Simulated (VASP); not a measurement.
# Ti2Rh (I4/mmm) in VASP: electric field gradients with PBEsol

Aim: the electric field gradients of Ti2Rh with PBEsol.

Program: VASP 6.6.1. These are calculated values, not measurements. Logs are shortened: lines on timing, memory, paths and dates and some standing lists are left out, and cuts for length are marked.

## (1) The cell of the first run

It takes space group I4/mmm (No. 139, tetragonal). The conventional cell has a = 3.052 Å, b = 3.052 Å, c = 9.816 Å, α = 90.00°, β = 90.00°, γ = 90.00°. Within 3.5 Å of Ti (site symmetry 4mm) lie 5 Rh at 2.68 to 3.32 Å and 9 Ti at 2.77 to 3.17 Å. Within 3.5 Å of Rh (site symmetry 4/mmm) lie 10 Ti at 2.68 to 3.32 Å and 4 Rh at 3.05 Å.

## (2) Electric field gradients, PBEsol

The input, INCAR:

```
  PREC = Accurate
  ENCUT = 520
  EDIFF = 1E-8
  ISMEAR = -1
  SIGMA = 0.05
  LREAL = F
  LASPH = T
  NELM = 80
  ALGO = Normal
  ISIF = 2
  LWAVE = F
  LCHARG = F
  GGA = PS
  LEFG = T
  NBANDS = 26
```

The input, KPOINTS:

```
Automatic mesh
0
Gamma
  14 14 14
```

The input, POSCAR:

```
Ti2Rh
1.0
   -1.5259950900      1.5259950900      4.9079679000
    1.5259950900     -1.5259950900      4.9079679000
    1.5259950900      1.5259950900     -4.9079679000
Ti Rh
2 1
Direct
    0.6615789400      0.6615789400      0.0000000000
    0.3384210600      0.3384210600      0.0000000000
    0.0000000000      0.0000000000      0.0000000000
```

Potentials or basis: VASP PAW PBE potentials, release 64 (Ti_sv, Rh_pv).

On the command line:

```console
cat potpaw_PBE.64/Ti_sv/POTCAR potpaw_PBE.64/Rh_pv/POTCAR > POTCAR
mpirun -np 1 vasp_std > vasp.out
```

OUTCAR:

```text
PREC = Accurate
   ENCUT = 520
   EDIFF = 1E-8
   ISMEAR = -1
   LREAL = F
   LASPH = T
   NELM = 80
   ISIF = 2
   GGA = PS

 ion  position               nearest neighbor table
   1  0.662  0.662  0.000-   3 2.68   3 2.68   3 2.68   3 2.68   2 2.77   2 2.77   2 2.77   2 2.77

   2  0.338  0.338  0.000-   3 2.68   3 2.68   3 2.68   3 2.68   1 2.77   1 2.77   1 2.77   1 2.77

   3  0.000  0.000  0.000-   1 2.68   1 2.68   1 2.68   2 2.68   1 2.68   2 2.68   2 2.68   2 2.68

  LATTYP: Found a body centered tetragonal cell.
 ALAT       =     3.0519901800
 C/A-ratio  =     3.2162409513

  Lattice vectors:

 A1 = (  -1.5259950900,   1.5259950900,   4.9079679000)
 A2 = (   1.5259950900,  -1.5259950900,   4.9079679000)
 A3 = (   1.5259950900,   1.5259950900,  -4.9079679000)

Analysis of symmetry for initial positions (statically):
=====================================================================
 Subroutine PRICEL returns:
 Original cell was already a primitive cell.

 Routine SETGRP: Setting up the symmetry group for a
 body centered tetragonal supercell.

 Subroutine GETGRP returns: Found 16 space group operations
 (whereof 16 operations were pure point group operations)
 out of a pool of 16 trial point group operations.

The static configuration has the point symmetry D_4h.

Analysis of symmetry for dynamics (positions and initial velocities):
=====================================================================
 Subroutine PRICEL returns:
 Original cell was already a primitive cell.

 Routine SETGRP: Setting up the symmetry group for a
 body centered tetragonal supercell.

 Subroutine GETGRP returns: Found 16 space group operations
 (whereof 16 operations were pure point group operations)
 out of a pool of 16 trial point group operations.

The dynamic configuration has the point symmetry D_4h.

 Subroutine INISYM returns: Found 16 space group operations
 (whereof 16 operations are pure point group operations),
 and found     1 'primitive' translations

----------------------------------------------------------------------------------------

                                     Primitive cell
[... 131 lines left out ...]

 Free energy of the ion-electron system (eV)
  ---------------------------------------------------
  ext. energy  EPLUGINS =         0.00000000
  ---------------------------------------------------
  free energy    TOTEN  =       -26.70704398 eV

  energy without entropy =      -26.69521730  energy(sigma->0) =      -26.70113064

 E-fermi :   9.8822     XC(G=0): -12.7104

 val. band max:        9.8750869087   @ k =  -0.2857   0.0714   0.0000
 cond. band min:       9.8865131391   @ k =  -0.1429   0.2857   0.1429
 fundamental gap:      0.0114262305
 Fermi energy:         9.8821784253

 k-point     1 :       0.0000    0.0000    0.0000
  band No.  band energies     occupation
      1     -46.6767      2.00000
      2     -46.5284      2.00000
      3     -36.8596      2.00000
      4     -36.7312      2.00000
      5     -36.7312      2.00000
      6     -23.1922      2.00000
[... 685 lines left out ...]
     25      11.7686      0.00000
     26      12.6623      0.00000

 [... further k-points ...]

------------------------ aborting loop because EDIFF is reached ----------------------------------------

  FORCE on cell =-STRESS in cart. coord.  units (eV):
  Direction    XX          YY          ZZ          XY          YZ          ZX
  --------------------------------------------------------------------------------------
  -------------------------------------------------------------------------------------
  Total       -1.1801865     -1.1801865     -1.3735789      0.0000000     -0.0000000      0.0000000
  in kB      -41.3612100    -41.3612100    -48.1389057      0.0000000     -0.0000000      0.0000000
  external PRESSURE =     -43.6204419 kB  Pullay stress =       0.0000000 kB

 VOLUME and BASIS-vectors are now :
 -----------------------------------------------------------------------------
  energy-cutoff  :      520.00
  volume of cell :       45.72
      direct lattice vectors                 reciprocal lattice vectors
    -1.525995090  1.525995090  4.907967900     0.000000000  0.327655052  0.101875157
     1.525995090 -1.525995090  4.907967900     0.327655052  0.000000000  0.101875157
     1.525995090  1.525995090 -4.907967900     0.327655052  0.327655052  0.000000000

 POSITION                                       TOTAL-FORCE (eV/Angst)
 -----------------------------------------------------------------------------------
      0.00000      0.00000      6.49402        -0.000000     -0.000000     -0.003142
      0.00000      0.00000      3.32192         0.000000      0.000000      0.003142
      0.00000      0.00000      0.00000         0.000000      0.000000      0.000000
 -----------------------------------------------------------------------------------
    total drift:                               -0.000000      0.000000     -0.000000

  FREE ENERGIE OF THE ION-ELECTRON SYSTEM (eV)
  ---------------------------------------------------
  free  energy   TOTEN  =       -26.7070439764 eV

  energy  without entropy=      -26.6952173016  energy(sigma->0) =      -26.70113064

 Electric field gradients (V/A^2)
---------------------------------------------------------------------
 ion       V_xx      V_yy      V_zz      V_xy      V_xz      V_yz
---------------------------------------------------------------------
   1      -6.071    -6.071    12.143     0.002     0.001     0.001
   2      -6.071    -6.071    12.143     0.002     0.001     0.001
   3       8.126     8.126   -16.252    -0.002    -0.001    -0.001
---------------------------------------------------------------------

 Electric field gradients after diagonalization (V/A^2)
 (convention: |V_zz| > |V_xx| > |V_yy|)
----------------------------------------------------------------------
 ion       V_xx      V_yy      V_zz     asymmetry (V_yy - V_xx)/ V_zz
----------------------------------------------------------------------
   1      -6.073    -6.070    12.143       0.000
   2      -6.073    -6.070    12.143       0.000
   3       8.128     8.124   -16.252       0.000
----------------------------------------------------------------------

           NMR quadrupolar parameters

 Cq : quadrupolar parameter    Cq=e*Q*V_zz/h
 eta: asymmetry parameters     (V_yy - V_xx)/ V_zz
 Q  : nuclear electric quadrupole moment in mb (millibarn)
----------------------------------------------------------------------
 ion       Cq(MHz)       eta       Q (mb)
----------------------------------------------------------------------
   1       0.029       0.000       1.000
   2       0.029       0.000       1.000
   3      -0.039       0.000       1.000
----------------------------------------------------------------------
```

Run time: 16 min. Hardware: 1 thread of Intel Xeon 8259CL, shared host; peak memory 0.44 GiB.

Results:

```
Free energy                             : -26.7070 eV
Pressure                                : -4.4 GPa
Largest force                           : 0.003 eV/Å
Band gap on the k mesh                  : zero (an odd number of electrons rules out a gap without spin polarisation)
Largest electric field gradient by atom : Ti +12.1; Rh -16.3 V/Å²
```

Forces on the atoms (eV/Å):
```
Ti   0.000  0.000 -0.003
Ti   0.000  0.000  0.003
Rh   0.000  0.000  0.000
```

Electric field gradients, principal values (V/Å²):
```tsv
atom	least	middle	greatest (by size)
1 Ti	-6.070	-6.073	12.143
2 Ti	-6.070	-6.073	12.143
3 Rh	8.124	8.128	-16.252
```

Caveat: the cell stands under tension; without QUAD_EFG the Cq values of the log hold for a quadrupole moment of 1 mb, not for the nuclei; the PAW data sets were made with another functional, which shifts forces and pressure a little.
